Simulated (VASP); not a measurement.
# TaAgO3 (R3c) in VASP: single point with PBEsol

Aim: the single point of TaAgO3 with PBEsol.

All numbers are computed with VASP 6.6.1; they aren't measurements. Logs are shortened: lines on timing, memory, paths and dates and some standing lists are left out, and cuts for length are marked.

## (1) The cell of the first run

Symmetry: R3c, No. 161, trigonal system. The conventional cell has a = 5.528 Å, b = 5.528 Å, c = 13.716 Å, α = 90.00°, β = 90.00°, γ = 120.00°. Ta (site symmetry 3) has 6 O at 1.94 to 2.03 Å within 2.6 Å. Ag (site symmetry 3) has 12 O at 2.46 to 3.07 Å within 3.2 Å. Within 2.6 Å of O (site symmetry 1) lie 2 Ta at 1.94 to 2.03 Å and 1 Ag at 2.46 Å.

## (2) Single point, PBEsol

Contents of INCAR:

```
  ALGO = Normal
  EDIFF = 1E-6
  ENCUT = 600
  GGA = PS
  GGA_COMPAT = F
  ISIF = 2
  ISMEAR = 0
  LASPH = T
  LCHARG = F
  LREAL = F
  LWAVE = F
  NBANDS = 51
  NELM = 120
  PREC = Accurate
  SIGMA = 0.01
```

Contents of KPOINTS:

```
k-points
0
Gamma
  5 5 5
```

Contents of POSCAR:

```
TaAgO3
1.0
    2.7640500000      1.5958250100      4.5719666700
   -2.7640500000      1.5958250100      4.5719666700
    0.0000000000     -3.1916500200      4.5719666700
Ta Ag O
2 2 6
Direct
    0.0000000000      0.0000000000      0.0000000000
    0.5000000000      0.5000000000      0.5000000000
    0.2492000000      0.2492000000      0.2492000000
    0.7492000000      0.7492000000      0.7492000000
    0.8108000000      0.7009000000      0.2413000000
    0.2413000000      0.8108000000      0.7009000000
    0.7009000000      0.2413000000      0.8108000000
    0.7413000000      0.2009000000      0.3108000000
    0.2009000000      0.3108000000      0.7413000000
    0.3108000000      0.7413000000      0.2009000000
```

Potentials or basis: VASP PAW PBE potentials, release 64 (Ta_pv, Ag, O).

Run with:

```console
cat potpaw_PBE.64/Ta_pv/POTCAR potpaw_PBE.64/Ag/POTCAR potpaw_PBE.64/O/POTCAR > POTCAR
mpirun -np 1 vasp_std > vasp.out
```

OUTCAR:

```text
EDIFF = 1E-6
   ENCUT = 600
   GGA = PS
   ISIF = 2
   ISMEAR = 0
   LASPH = T
   LREAL = F
   NELM = 120
   PREC = Accurate

 ion  position               nearest neighbor table
   1  0.000  0.000  0.000-   5 1.94   6 1.94   7 1.94   9 2.03   8 2.03  10 2.03   4 3.39   4 3.39
                             4 3.39   3 3.39   3 3.39   3 3.39   3 3.42   4 3.44
   2  0.500  0.500  0.500-   9 1.94  10 1.94   8 1.94   5 2.03   7 2.03   6 2.03   3 3.39   3 3.39
                             3 3.39   4 3.39   4 3.39   4 3.39   4 3.42   3 3.44
   3  0.249  0.249  0.249-   6 2.46   7 2.46   5 2.46   2 3.39   2 3.39   2 3.39   1 3.39   1 3.39
                             1 3.39   1 3.42   2 3.44
   4  0.749  0.749  0.749-  10 2.46   8 2.46   9 2.46   1 3.39   1 3.39   1 3.39   2 3.39   2 3.39
                             2 3.39   2 3.42   1 3.44
   5  0.811  0.701  0.241-   1 1.94   2 2.03   3 2.46
   6  0.241  0.811  0.701-   1 1.94   2 2.03   3 2.46
   7  0.701  0.241  0.811-   1 1.94   2 2.03   3 2.46
   8  0.741  0.201  0.311-   2 1.94   1 2.03   4 2.46
   9  0.201  0.311  0.741-   2 1.94   1 2.03   4 2.46
  10  0.311  0.741  0.201-   2 1.94   1 2.03   4 2.46

  LATTYP: Found a trigonal (rhomboedric) cell.
 ALAT       =     5.5757967230
 COS(alpha) =     0.5085176566

  Lattice vectors:

 A1 = (   2.7640500000,   1.5958250100,   4.5719666700)
 A2 = (  -2.7640500000,   1.5958250100,   4.5719666700)
 A3 = (   0.0000000000,  -3.1916500200,   4.5719666700)

Analysis of symmetry for initial positions (statically):
=====================================================================
 Subroutine PRICEL returns:
 Original cell was already a primitive cell.

 Routine SETGRP: Setting up the symmetry group for a
 trigonal (rhombohedral) supercell.

 Subroutine GETGRP returns: Found  6 space group operations
 (whereof  3 operations were pure point group operations)
 out of a pool of 12 trial point group operations.

The static configuration has the point symmetry C_3 .
 The point group associated with its full space group is C_3v.

Analysis of symmetry for dynamics (positions and initial velocities):
=====================================================================
 Subroutine PRICEL returns:
 Original cell was already a primitive cell.

 Routine SETGRP: Setting up the symmetry group for a
 trigonal (rhombohedral) supercell.

 Subroutine GETGRP returns: Found  6 space group operations
 (whereof  3 operations were pure point group operations)
 out of a pool of 12 trial point group operations.

The dynamic configuration has the point symmetry C_3 .
[... 120 lines left out ...]
   PSTRESS=    0.0 pullay stress
   NELECT =      80.0000    total number of electrons
   NUPDOWN=      -1.0000    fix difference up-down
   EMIN   =  10.00;   EMAX   =-10.00  energy-range for DOS
   EFERMI =   0.00;   METHOD = LEGACY
   ISMEAR =     0;   SIGMA  =   0.01  broadening in eV -4-tet -1-fermi 0-gaus
   EFERMI_NEDOS =   21; number of points for ismear=-14 and -15
   IALGO  =     38    algorithm
   IMIX   =      4    mixing-type and parameters
     AMIX     =   0.40;   BMIX     =  1.00
     AMIX_MAG =   1.60;   BMIX_MAG =  1.00
  volume/ion in A,a.u.               =      12.10        81.65
  Fermi-wavevector in a.u.,A,eV,Ry     =   1.426187  2.695102 27.674360  2.034008
  Thomas-Fermi vector in A             =   2.546491
   LORBIT       =      0    0 simple, 1 ext, 2 COOP (PROOUT), +10 PAW based schemes
   GGA     = PS    functional components
   LHFCALC =     F    Hartree Fock is set to
   AEXX    =    0.0000 exact exchange contribution
   IVDW    =     0    specifies the selected vdW correction
   LEPSILON=     F    determine dielectric tensor
   LRPA    =     F    only Hartree local field effects (RPA)
 non-spin polarized calculation
 Gauss-broadening in eV      SIGMA  =   0.01
  energy-cutoff  :      600.00
  volume of cell :      121.00
 maximum number of plane-waves:      4054
 NGX is ok and might be reduce to    48
   NGX = 23   NGY = 23   NGZ = 23

 number of electron      79.9999998 magnetization

 Free energy of the ion-electron system (eV)
  ---------------------------------------------------
  ext. energy  EPLUGINS =         0.00000000
  ---------------------------------------------------
  free energy    TOTEN  =       -82.91398696 eV

  energy without entropy =      -82.91398696  energy(sigma->0) =      -82.91398696

 E-fermi :   3.9365     XC(G=0): -11.8811

 val. band max:        3.8464270607   @ k =  -0.4000   0.2000   0.2000
 cond. band min:       5.8387408616   @ k =   0.4000   0.4000   0.0000
 fundamental gap:      1.9923138009
 Fermi energy:         3.9365288046

 k-point     1 :       0.0000    0.0000    0.0000
  band No.  band energies     occupation
      1     -30.7715      2.00000
      2     -30.7715      2.00000
      3     -30.7650      2.00000
      4     -30.6775      2.00000
      5     -30.6775      2.00000
      6     -30.6692      2.00000
[... 1015 lines left out ...]
     50      11.8236      0.00000
     51      12.5835      0.00000

------------------------ aborting loop because EDIFF is reached ----------------------------------------

  FORCE on cell =-STRESS in cart. coord.  units (eV):
  Direction    XX          YY          ZZ          XY          YZ          ZX
  --------------------------------------------------------------------------------------
  -------------------------------------------------------------------------------------
  Total        0.2378259      0.2378259      0.8270609      0.0000000      0.0000000      0.0000000
  in kB        3.1490840      3.1490840     10.9512221      0.0000000      0.0000000      0.0000000
  external PRESSURE =       5.7497967 kB  Pullay stress =       0.0000000 kB

 VOLUME and BASIS-vectors are now :
 -----------------------------------------------------------------------------
  energy-cutoff  :      600.00
  volume of cell :      121.00
      direct lattice vectors                 reciprocal lattice vectors
     2.764050000  1.595825010  4.571966670     0.180893978  0.104439187  0.072908085
    -2.764050000  1.595825010  4.571966670    -0.180893978  0.104439187  0.072908085
     0.000000000 -3.191650020  4.571966670     0.000000000 -0.208878374  0.072908085

 POSITION                                       TOTAL-FORCE (eV/Angst)
 -----------------------------------------------------------------------------------
      0.00000      0.00000      0.00000         0.000000     -0.000000      0.379820
      0.00000      0.00000      6.85795         0.000000     -0.000000      0.379820
      0.00000      0.00000      3.41800         0.000000     -0.000000     -0.018718
      0.00000      0.00000     10.27595         0.000000     -0.000000     -0.018718
      0.30377      1.64226      8.01466         0.203848     -0.760298     -0.120367
     -1.57413     -0.55806      8.01466         0.556513      0.556687     -0.120367
      1.27036     -1.08420      8.01466        -0.760362      0.203611     -0.120367
      1.49369      0.51162      5.72867         0.760362      0.203611     -0.120367
     -0.30377     -1.54939      5.72867        -0.203848     -0.760298     -0.120367
     -1.18992      1.03777      5.72867        -0.556513      0.556687     -0.120367
 -----------------------------------------------------------------------------------
    total drift:                                0.000000      0.000000     -0.000584

  FREE ENERGIE OF THE ION-ELECTRON SYSTEM (eV)
  ---------------------------------------------------
  free  energy   TOTEN  =       -82.9139869570 eV

  energy  without entropy=      -82.9139869570  energy(sigma->0) =      -82.91398696
```

OSZICAR:

```text
N       E                     dE             d eps       ncg     rms          rms(c)
DAV:   1     0.777954550733E+03    0.77795E+03   -0.46803E+04  1938   0.178E+03
DAV:   2    -0.329181971497E+02   -0.81087E+03   -0.76558E+03  2145   0.463E+02
DAV:   3    -0.967694896524E+02   -0.63851E+02   -0.62958E+02  2266   0.129E+02
DAV:   4    -0.978331675217E+02   -0.10637E+01   -0.10596E+01  2236   0.176E+01
DAV:   5    -0.978477865186E+02   -0.14619E-01   -0.14600E-01  2228   0.197E+00    0.489E+01
DAV:   6    -0.834456003631E+02    0.14402E+02   -0.67515E+01  2401   0.455E+01    0.197E+01
DAV:   7    -0.830781782392E+02    0.36742E+00   -0.43625E+00  2219   0.129E+01    0.132E+01
DAV:   8    -0.829536455295E+02    0.12453E+00   -0.10388E+00  2054   0.601E+00    0.292E+00
DAV:   9    -0.829174963066E+02    0.36149E-01   -0.91291E-02  2041   0.193E+00    0.615E-01
DAV:  10    -0.829142177251E+02    0.32786E-02   -0.31448E-02  2185   0.946E-01    0.213E-01
DAV:  11    -0.829140583419E+02    0.15938E-03   -0.12955E-03  2147   0.210E-01    0.781E-02
DAV:  12    -0.829140172168E+02    0.41125E-04   -0.62882E-05  2228   0.377E-02    0.610E-02
DAV:  13    -0.829139860263E+02    0.31190E-04   -0.13784E-04  2124   0.683E-02    0.119E-02
DAV:  14    -0.829139869570E+02   -0.93063E-06   -0.79133E-06  2209   0.151E-02
   1 F= -.82913987E+02 E0= -.82913987E+02  d E =-.149704E-38
```

stdout:

```text
POSCAR found type information on POSCAR TaAgO
 POSCAR found :  3 types and      10 ions
 scaLAPACK will be used
 -----------------------------------------------------------------------------
|                                                                             |
|                                                                             |
|     You enforced a specific xc type in the INCAR file but a different       |
|     I HOPE YOU KNOW WHAT YOU ARE DOING!                                     |
|                                                                             |
 -----------------------------------------------------------------------------

 LDA part: xc-table for (Slater+PW92), standard interpolation
 POSCAR, INCAR and KPOINTS ok, starting setup
 FFT: planning ... GRIDC
 FFT: planning ... GRID_SOFT
 FFT: planning ... GRID
 WAVECAR not read
 entering main loop
```

Wall time 3.2 min (1 thread of Intel Xeon 8481C, shared host); peak memory 0.39 GiB.

Results:

```
Free energy            : -82.9140 eV
Pressure               : 0.6 GPa
Largest force          : 0.796 eV/Å
Band gap on the k mesh : 1.99 eV (least direct gap 2.10 eV)
```

Forces in eV/Å, atoms in the order of the input:
```
Ta   0.000  0.000  0.380
Ta   0.000  0.000  0.380
Ag   0.000  0.000 -0.019
Ag   0.000  0.000 -0.019
O    0.204 -0.760 -0.120
O    0.557  0.557 -0.120
O   -0.760  0.204 -0.120
O    0.760  0.204 -0.120
O   -0.204 -0.760 -0.120
O   -0.557  0.557 -0.120
```

Levels at points of the mesh, in eV from the valence-band top:
```tsv
k point	band 36	band 37	band 38	band 39	band 40	band 41	band 42	band 43	band 44	band 45
(0.00, 0.00, 0.00)	-0.76	-0.76	-0.54	-0.16	-0.16	2.06	2.17	2.17	2.24	4.11
```

Caveat: the PAW data sets were made with another functional, which shifts forces and pressure a little; spin-orbit coupling is left out, which moves the levels of the heavy elements. A k mesh can miss the band edges.
